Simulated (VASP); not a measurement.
# TeO2 (P4_12_12) in VASP: notebook

The runs below take TeO2 through phonons, with LDA.

Program: VASP 6.6.1. These are calculated values, not measurements. Logs are shortened: lines on timing, memory, paths and dates and some standing lists are left out, and cuts for length are marked.

### Step 1. The structure

The structure is tetragonal, space group P4_12_12 (No. 92). Conventional cell: a = 4.725 Å, b = 4.725 Å, c = 7.356 Å, α = 90.00°, β = 90.00°, γ = 90.00°. Te (site symmetry 2) is surrounded by 4 O at 1.92 to 2.11 Å. O (site symmetry 1) has 2 Te at 1.92 to 2.11 Å as nearest neighbours.

### Step 2. Phonons, LDA

Input file POSCAR:

```
TeO2
1.0
    4.7254236215     -0.0000000000     -0.0000000000
    0.0000000000      4.7254236215     -0.0000000000
    0.0000000000     -0.0000000000      7.3558946387
  Te              O
     4     8
Direct
     0.0100617673879012    0.0100617673879012    0.0000000000000000
     0.4899382326120988    0.5100617673879011    0.2500000000000000
     0.9899382326120989    0.9899382326120989    0.5000000000000000
     0.5100617673879011    0.4899382326120988    0.7500000000000000
     0.1395217072762709    0.2475728507742237    0.1938677695201891
     0.2524271492257763    0.6395217072762709    0.4438677695201890
     0.8604782927237291    0.7524271492257764    0.6938677695201892
     0.7475728507742236    0.3604782927237292    0.9438677695201892
     0.6395217072762709    0.2524271492257763    0.5561322304798108
     0.7524271492257764    0.8604782927237291    0.3061322304798110
     0.3604782927237292    0.7475728507742236    0.0561322304798109
     0.2475728507742237    0.1395217072762709    0.8061322304798108
```

Input file INCAR.step1:

```
SYSTEM = TeO2
ALGO = Fast
EDIFF = 1E-8
EDIFFG = -0.002
ENCUT = 600
IBRION = 2
ISIF = 3
ISMEAR = -1
KPAR = 8
LASPH = .True.
LCHARG = .False.
LREAL = .False.
LWAVE = .False.
NELM = 100
NSW = 40
PREC = Accurate
SIGMA = 0.05
```

Input file INCAR.step2:

```
SYSTEM = TeO2
ALGO = Fast
EDIFF = 1E-8
ENCUT = 600
IBRION = 8
ISIF = 2
ISMEAR = -1
KPAR = 8
LASPH = .True.
LCHARG = .False.
LEPSILON = .True.
LREAL = .False.
LWAVE = .False.
NELM = 100
NSW = 1
PREC = Accurate
SIGMA = 0.05
```

Input file KPOINTS:

```
k-points
0
Gamma
  6 6 4
  0 0 0
```

Potentials or basis: VASP PAW LDA potentials, release 64 (Te, O).

Launch:

```bash
cat potpaw_LDA.64/Te/POTCAR potpaw_LDA.64/O/POTCAR > POTCAR
cp INCAR.step1 INCAR
mpirun -np 8 vasp_std > vasp.out
cp CONTCAR POSCAR
cp INCAR.step2 INCAR
mpirun -np 8 vasp_std > vasp.out
```

OUTCAR:

```text
SYSTEM = TeO2
   EDIFF = 1E-8
   ENCUT = 600
   IBRION = 8
   ISIF = 2
   ISMEAR = -1
   LASPH = .True.
   LEPSILON = .True.
   LREAL = .False.
   NELM = 100
   NSW = 1
   PREC = Accurate

 ion  position               nearest neighbor table
   1  0.010  0.010  0.000-   5 1.91  12 1.91  11 2.11   8 2.11   7 2.66  10 2.66   3 3.68   3 3.68

   2  0.490  0.510  0.250-   6 1.91  11 1.91  10 2.11   5 2.11   8 2.66   9 2.66   4 3.68   4 3.68

   3  0.990  0.990  0.500-   7 1.91  10 1.91   9 2.11   6 2.11   5 2.66  12 2.66   1 3.68   1 3.68

   4  0.510  0.490  0.750-   8 1.91   9 1.91   7 2.11  12 2.11  11 2.66   6 2.66   2 3.68   2 3.68

   5  0.140  0.248  0.194-   1 1.91   2 2.11   3 2.66
   6  0.252  0.640  0.444-   2 1.91   3 2.11   4 2.66
   7  0.860  0.752  0.694-   3 1.91   4 2.11   1 2.66
   8  0.748  0.360  0.944-   4 1.91   1 2.11   2 2.66
   9  0.640  0.252  0.556-   4 1.91   3 2.11   2 2.66
  10  0.752  0.860  0.306-   3 1.91   2 2.11   1 2.66
  11  0.360  0.748  0.056-   2 1.91   1 2.11   4 2.66
  12  0.248  0.140  0.806-   1 1.91   4 2.11   3 2.66

  LATTYP: Found a simple tetragonal cell.
[... 1514 lines left out ...]
  3Y    -1.751999   -2.685049    0.196073   -0.461006    3.838123    2.156415   -6.073663  -18.249565    1.568109    0.451710    5.904013    1.175046   -0.030382    0.308491    0.760636   -0.205315    2.217723    0.115747    2.936279    6.534609   -5.631784    0.116456   -0.253444   -0.592049    0.596039   -1.513520   -1.305656    4.161750    4.012392    3.414268    0.112044   -0.143150   -0.777166    0.148089    0.029376   -1.079640
  3Z     0.189958   -0.189958   10.114857    1.189944    2.146568    1.700671   -1.568433    1.568433  -26.901395   -2.146568   -1.189944    1.700671   -0.777702   -0.815228   -1.698155   -0.037170   -0.125909    2.244367   -2.816411   -5.960194    7.922509   -0.463310    0.471639   -1.776124    0.125909    0.037170    2.244367    5.960194    2.816411    7.922509   -0.471639    0.463310   -1.776124    0.815228    0.777702   -1.698155
  4X     5.904013   -0.451710   -1.175046   -2.685049    1.751999   -0.196073    3.838123    0.461006   -2.156415  -18.249565    6.073663   -1.568109   -0.253444   -0.116456    0.592049    0.308491    0.030382   -0.760636    2.217723    0.205315   -0.115747    6.534609   -2.936279    5.631784    4.012392   -4.161750   -3.414268   -0.143150   -0.112044    0.777166    0.029376   -0.148089    1.079640   -1.513520   -0.596039    1.305656
  4Y     0.461006    3.838123   -2.156415    1.751999   -2.685049   -0.196073   -0.451710    5.904013   -1.175046    6.073663  -18.249565   -1.568109   -0.112044   -0.143150    0.777166   -0.148089    0.029376    1.079640   -0.596039   -1.513520    1.305656   -4.161750    4.012392   -3.414268   -2.936279    6.534609    5.631784   -0.116456   -0.253444    0.592049    0.030382    0.308491   -0.760636    0.205315    2.217723   -0.115747
  4Z     1.189944   -2.146568    1.700671    0.189958    0.189958   10.114857   -2.146568    1.189944    1.700671   -1.568433   -1.568433  -26.901395   -0.471639   -0.463310   -1.776124    0.815228   -0.777702   -1.698155    0.125909   -0.037170    2.244367    5.960194   -2.816411    7.922509   -2.816411    5.960194    7.922509   -0.463310   -0.471639   -1.776124   -0.777702    0.815228   -1.698155   -0.037170    0.125909    2.244367
  5X     4.008278    2.949770    2.804846    2.247773   -0.597200   -0.125367    0.010369   -0.032143   -0.767472   -0.243330   -0.102210   -0.468433   -7.984690   -5.338491   -4.202983   -0.218369    0.305625    0.608163    0.064597    0.113740    0.976989    1.050481   -0.313381    0.806752   -0.155866    0.057847    0.723214    2.395739    3.240938    0.736951   -0.591913    0.177829   -1.082754   -0.583068   -0.462322   -0.009905
  5Y     4.169789    6.542037    5.955042    0.224515   -1.521779    0.038036    0.132166    0.308360   -0.810368   -0.118901   -0.146838   -0.462875   -5.336649  -11.161862   -6.821528    0.291464    1.042568    1.101126    0.104748    0.165785    0.994692   -0.285840   -0.212144   -0.498567   -0.064230    0.027319    0.475342    1.645287    2.395996    0.370822   -0.172531    3.130698   -0.537112   -0.589819   -0.570142    0.195390
  5Z     3.418048    5.639532    7.879278    0.116333   -1.313298    2.243466    1.081821    0.771442   -1.655005    0.594596    0.768600   -1.773521   -4.189601   -6.817032  -12.422829    0.508725    0.796310    0.929655   -0.971753   -1.002300    1.698106    1.099712   -0.608483    0.927666   -0.735750    0.487230    0.433959    0.358172    0.730542    0.269488   -1.085343    0.534217   -0.871597   -0.194961    0.013241    2.341334
  6X    -0.146838    0.118901    0.462875    6.542037   -4.169789   -5.955042   -1.521779   -0.224515   -0.038036    0.308360   -0.132166    0.810368   -0.212144    0.285840    0.498567  -11.161862    5.336649    6.821528    1.042568   -0.291464   -1.101126    0.165785   -0.104748   -0.994692    2.395996   -1.645287   -0.370822    3.130698    0.172531    0.537112   -0.570142    0.589819   -0.195390    0.027319    0.064230   -0.475342
  6Y     0.102210   -0.243330   -0.468433   -2.949770    4.008278    2.804846    0.597200    2.247773   -0.125367    0.032143    0.010369   -0.767472    0.313381    1.050481    0.806752    5.338491   -7.984690   -4.202983   -0.305625   -0.218369    0.608163   -0.113740    0.064597    0.976989   -3.240938    2.395739    0.736951   -0.177829   -0.591913   -1.082754    0.462322   -0.583068   -0.009905   -0.057847   -0.155866    0.723214
[... 5 lines left out ...]
  8Y     0.597200    2.247773    0.125367    0.032143    0.010369    0.767472    0.102210   -0.243330    0.468433   -2.949770    4.008278   -2.804846   -0.305625   -0.218369   -0.608163   -0.113740    0.064597   -0.976989    0.313381    1.050481   -0.806752    5.338491   -7.984690    4.202983    0.462322   -0.583068    0.009905   -0.057847   -0.155866   -0.723214   -3.240938    2.395739   -0.736951   -0.177829   -0.591913    1.082754
  8Z    -1.313298   -0.116333    2.243466    0.771442   -1.081821   -1.655005    0.768600   -0.594596   -1.773521    5.639532   -3.418048    7.879278    0.796310   -0.508725    0.929655   -1.002300    0.971753    1.698106   -0.608483   -1.099712    0.927666   -6.817032    4.189601  -12.422829    0.013241    0.194961    2.341334    0.487230    0.735750    0.433959    0.730542   -0.358172    0.269488    0.534217    1.085343   -0.871597
  9X    -0.243330    0.102210    0.468433    0.010369    0.032143    0.767472    2.247773    0.597200    0.125367    4.008278   -2.949770   -2.804846   -0.155866   -0.057847   -0.723214    2.395739   -3.240938   -0.736951   -0.591913   -0.177829    1.082754   -0.583068    0.462322    0.009905   -7.984690    5.338491    4.202983   -0.218369   -0.305625   -0.608163    0.064597   -0.113740   -0.976989    1.050481    0.313381   -0.806752
  9Y     0.118901   -0.146838   -0.462875   -0.132166    0.308360   -0.810368   -0.224515   -1.521779    0.038036   -4.169789    6.542037    5.955042    0.064230    0.027319    0.475342   -1.645287    2.395996    0.370822    0.172531    3.130698   -0.537112    0.589819   -0.570142    0.195390    5.336649  -11.161862   -6.821528   -0.291464    1.042568    1.101126   -0.104748    0.165785    0.994692    0.285840   -0.212144   -0.498567
  9Z    -0.594596    0.768600   -1.773521   -1.081821    0.771442   -1.655005   -0.116333   -1.313298    2.243466   -3.418048    5.639532    7.879278    0.735750    0.487230    0.433959   -0.358172    0.730542    0.269488    1.085343    0.534217   -0.871597    0.194961    0.013241    2.341334    4.189601   -6.817032  -12.422829   -0.508725    0.796310    0.929655    0.971753   -1.002300    1.698106   -1.099712   -0.608483    0.927666
 10X     0.308360    0.132166   -0.810368   -1.521779    0.224515    0.038036    6.542037    4.169789    5.955042   -0.146838   -0.118901   -0.462875    2.395996    1.645287    0.370822    3.130698   -0.172531   -0.537112   -0.570142   -0.589819    0.195390    0.027319   -0.064230    0.475342   -0.212144   -0.285840   -0.498567  -11.161862   -5.336649   -6.821528    1.042568    0.291464    1.101126    0.165785    0.104748    0.994692
 10Y    -0.032143    0.010369   -0.767472   -0.597200    2.247773   -0.125367    2.949770    4.008278    2.804846   -0.102210   -0.243330   -0.468433    3.240938    2.395739    0.736951    0.177829   -0.591913   -1.082754   -0.462322   -0.583068   -0.009905    0.057847   -0.155866    0.723214   -0.313381    1.050481    0.806752   -5.338491   -7.984690   -4.202983    0.305625   -0.218369    0.608163    0.113740    0.064597    0.976989
 10Z     0.771442    1.081821   -1.655005   -1.313298    0.116333    2.243466    5.639532    3.418048    7.879278    0.768600    0.594596   -1.773521    0.730542    0.358172    0.269488    0.534217   -1.085343   -0.871597    0.013241   -0.194961    2.341334    0.487230   -0.735750    0.433959   -0.608483    1.099712    0.927666   -6.817032   -4.189601  -12.422829    0.796310    0.508725    0.929655   -1.002300   -0.971753    1.698106
 11X     2.247773    0.597200   -0.125367    4.008278   -2.949770    2.804846   -0.243330    0.102210   -0.468433    0.010369    0.032143   -0.767472   -0.591913   -0.177829   -1.082754   -0.583068    0.462322   -0.009905   -0.155866   -0.057847    0.723214    2.395739   -3.240938    0.736951    0.064597   -0.113740    0.976989    1.050481    0.313381    0.806752   -7.984690    5.338491   -4.202983   -0.218369   -0.305625    0.608163
 11Y    -0.224515   -1.521779   -0.038036   -4.169789    6.542037   -5.955042    0.118901   -0.146838    0.462875   -0.132166    0.308360    0.810368    0.172531    3.130698    0.537112    0.589819   -0.570142   -0.195390    0.064230    0.027319   -0.475342   -1.645287    2.395996   -0.370822   -0.104748    0.165785   -0.994692    0.285840   -0.212144    0.498567    5.336649  -11.161862    6.821528   -0.291464    1.042568   -1.101126
 11Z     0.116333    1.313298    2.243466    3.418048   -5.639532    7.879278    0.594596   -0.768600   -1.773521    1.081821   -0.771442   -1.655005   -1.085343   -0.534217   -0.871597   -0.194961   -0.013241    2.341334   -0.735750   -0.487230    0.433959    0.358172   -0.730542    0.269488   -0.971753    1.002300    1.698106    1.099712    0.608483    0.927666   -4.189601    6.817032  -12.422829    0.508725   -0.796310    0.929655
 12X     6.542037    4.169789   -5.955042   -0.146838   -0.118901    0.462875    0.308360    0.132166    0.810368   -1.521779    0.224515   -0.038036   -0.570142   -0.589819   -0.195390    0.027319   -0.064230   -0.475342    2.395996    1.645287   -0.370822    3.130698   -0.172531    0.537112    1.042568    0.291464   -1.101126    0.165785    0.104748   -0.994692   -0.212144   -0.285840    0.498567  -11.161862   -5.336649    6.821528
 12Y     2.949770    4.008278   -2.804846   -0.102210   -0.243330    0.468433   -0.032143    0.010369    0.767472   -0.597200    2.247773    0.125367   -0.462322   -0.583068    0.009905    0.057847   -0.155866   -0.723214    3.240938    2.395739   -0.736951    0.177829   -0.591913    1.082754    0.305625   -0.218369   -0.608163    0.113740    0.064597   -0.976989   -0.313381    1.050481   -0.806752   -5.338491   -7.984690    4.202983
 12Z    -5.639532   -3.418048    7.879278   -0.768600   -0.594596   -1.773521   -0.771442   -1.081821   -1.655005    1.313298   -0.116333    2.243466   -0.013241    0.194961    2.341334   -0.487230    0.735750    0.433959   -0.730542   -0.358172    0.269488   -0.534217    1.085343   -0.871597   -0.796310   -0.508725    0.929655    1.002300    0.971753    1.698106    0.608483   -1.099712    0.927666    6.817032    4.189601  -12.422829

 Eigenvectors and eigenvalues of the dynamical matrix
   1 f  =   21.917835 THz   137.713821 2PiTHz  731.100292 cm-1    90.644843 meV
   2 f  =   21.619836 THz   135.841435 2PiTHz  721.160097 cm-1    89.412416 meV
   3 f  =   21.619836 THz   135.841435 2PiTHz  721.160097 cm-1    89.412416 meV
   4 f  =   18.284541 THz   114.885161 2PiTHz  609.906647 cm-1    75.618753 meV
   5 f  =   18.191043 THz   114.297696 2PiTHz  606.787893 cm-1    75.232077 meV
   6 f  =   18.191043 THz   114.297696 2PiTHz  606.787893 cm-1    75.232077 meV
[... 25 lines left out ...]
  32 f  =    2.980927 THz    18.729715 2PiTHz   99.433013 cm-1    12.328117 meV
  33 f  =    1.952868 THz    12.270232 2PiTHz   65.140665 cm-1     8.076409 meV
  34 f/i=    0.001951 THz     0.012261 2PiTHz    0.065091 cm-1     0.008070 meV
  35 f/i=    0.005499 THz     0.034551 2PiTHz    0.183424 cm-1     0.022742 meV
  36 f/i=    0.005499 THz     0.034551 2PiTHz    0.183424 cm-1     0.022742 meV

 MACROSCOPIC STATIC DIELECTRIC TENSOR IONIC CONTRIBUTION
 ------------------------------------------------------
          20.326134     0.000000    -0.000000
           0.000000    20.326134    -0.000000
           0.000000     0.000000    21.071743
 ------------------------------------------------------

 ELASTIC MODULI CONTR FROM IONIC RELAXATION (kBar)
 Direction    XX          YY          ZZ          XY          YZ          ZX
 --------------------------------------------------------------------------------
 XX       -1193.0431   -708.3980   -966.8627     -0.0000     -0.0000     -0.0000
 YY        -708.3980  -1193.0431   -966.8627      0.0000      0.0000     -0.0000
 ZZ        -966.8627   -966.8627  -1916.0139      0.0000     -0.0000     -0.0000
 XY          -0.0000      0.0000      0.0000   -461.5870      0.0000     -0.0000
 YZ          -0.0000      0.0000     -0.0000      0.0000   -813.8080     -0.0000
 ZX          -0.0000     -0.0000     -0.0000     -0.0000     -0.0000   -815.7558
 --------------------------------------------------------------------------------

 PIEZOELECTRIC TENSOR IONIC CONTR  for field in x, y, z        (C/m^2)
          XX          YY          ZZ          XY          YZ          ZX
  --------------------------------------------------------------------------------
  x     0.00000    -0.00000     0.00000     0.00000     0.21129     0.00000
  y     0.00000     0.00000    -0.00000    -0.00000    -0.00000    -0.18482
  z     0.00000     0.00000     0.00000    -0.04153    -0.00000    -0.00000
```

Wall time 39 min (8 MPI ranks of AMD EPYC 9R45 (Zen 5), shared host); peak memory 1.4 GiB.

What came out:

- Relaxed volume: 13.70 Å³/atom
- Relaxed cell: a = 4.727 Å, b = 4.727 Å, c = 7.356 Å, α = 90.00°, β = 90.00°, γ = 90.00°
- Space group after relaxing (to 0.05 Å): P4_12_12 (No. 92)
- Electronic dielectric tensor (diagonal): 5.96, 5.96, 6.90
- Born charges (mean of the diagonal): Te +5.37; O -2.68 e
- Highest phonon frequency at Γ, LO-TO splitting left out: 731 cm⁻¹

Final structure:
```
CELL_PARAMETERS angstrom
4.72687 0.00000 0.00000
0.00000 4.72687 0.00000
0.00000 0.00000 7.35595
ATOMIC_POSITIONS crystal
Te 0.01024 0.01024 0.00000
Te 0.48976 0.51024 0.25000
Te 0.98976 0.98976 0.50000
Te 0.51024 0.48976 0.75000
O 0.13952 0.24766 0.19382
O 0.25234 0.63952 0.44382
O 0.86048 0.75234 0.69382
O 0.74766 0.36048 0.94382
O 0.63952 0.25234 0.55618
O 0.75234 0.86048 0.30618
O 0.36048 0.74766 0.05618
O 0.24766 0.13952 0.80618
```

Phonon frequencies in cm⁻¹ (negative: imaginary):
| q point | frequencies |
| --- | --- |
| (0.000, 0.000, 0.000) | 0 0 0 65 99 133 133 136 145 147 174 180 180 217 217 221 232 275 277 287 287 297 331 331 337 337 387 411 535 538 607 607 610 721 721 731 |

Electronic dielectric tensor:
```
5.96 0.00 0.00
0.00 5.96 0.00
0.00 0.00 6.90
```

Born effective charge tensors (e):
atom 1, Te
```
 5.11 -1.57  0.16
-1.57  5.11 -0.16
 0.60 -0.60  5.88
```
atom 2, Te
```
5.11 1.57 0.16
1.57 5.11 0.16
0.60 0.60 5.88
```
atom 3, Te
```
 5.11 -1.57 -0.16
-1.57  5.11  0.16
-0.60  0.60  5.88
```
atom 4, Te
```
 5.11  1.57 -0.16
 1.57  5.11 -0.16
-0.60 -0.60  5.88
```
atom 5, O
```
-2.44 -1.02 -0.39
-1.70 -2.67 -0.69
-1.11 -1.01 -2.94
```
atom 6, O
```
-2.67  1.70  0.69
 1.02 -2.44 -0.39
 1.01 -1.11 -2.94
```
atom 7, O
```
-2.44 -1.02  0.39
-1.70 -2.67  0.69
 1.11  1.01 -2.94
```
atom 8, O
```
-2.67  1.70 -0.69
 1.02 -2.44  0.39
-1.01  1.11 -2.94
```
atom 9, O
```
-2.44  1.02  0.39
 1.70 -2.67 -0.69
 1.11 -1.01 -2.94
```
atom 10, O
```
-2.67 -1.70 -0.69
-1.02 -2.44 -0.39
-1.01 -1.11 -2.94
```
atom 11, O
```
-2.44  1.02 -0.39
 1.70 -2.67  0.69
-1.11  1.01 -2.94
```
atom 12, O
```
-2.67 -1.70  0.69
-1.02 -2.44  0.39
 1.01  1.11 -2.94
```

Spin-orbit coupling is left out, which matters for the levels of Te.

(Continued in part 2 of 2.)
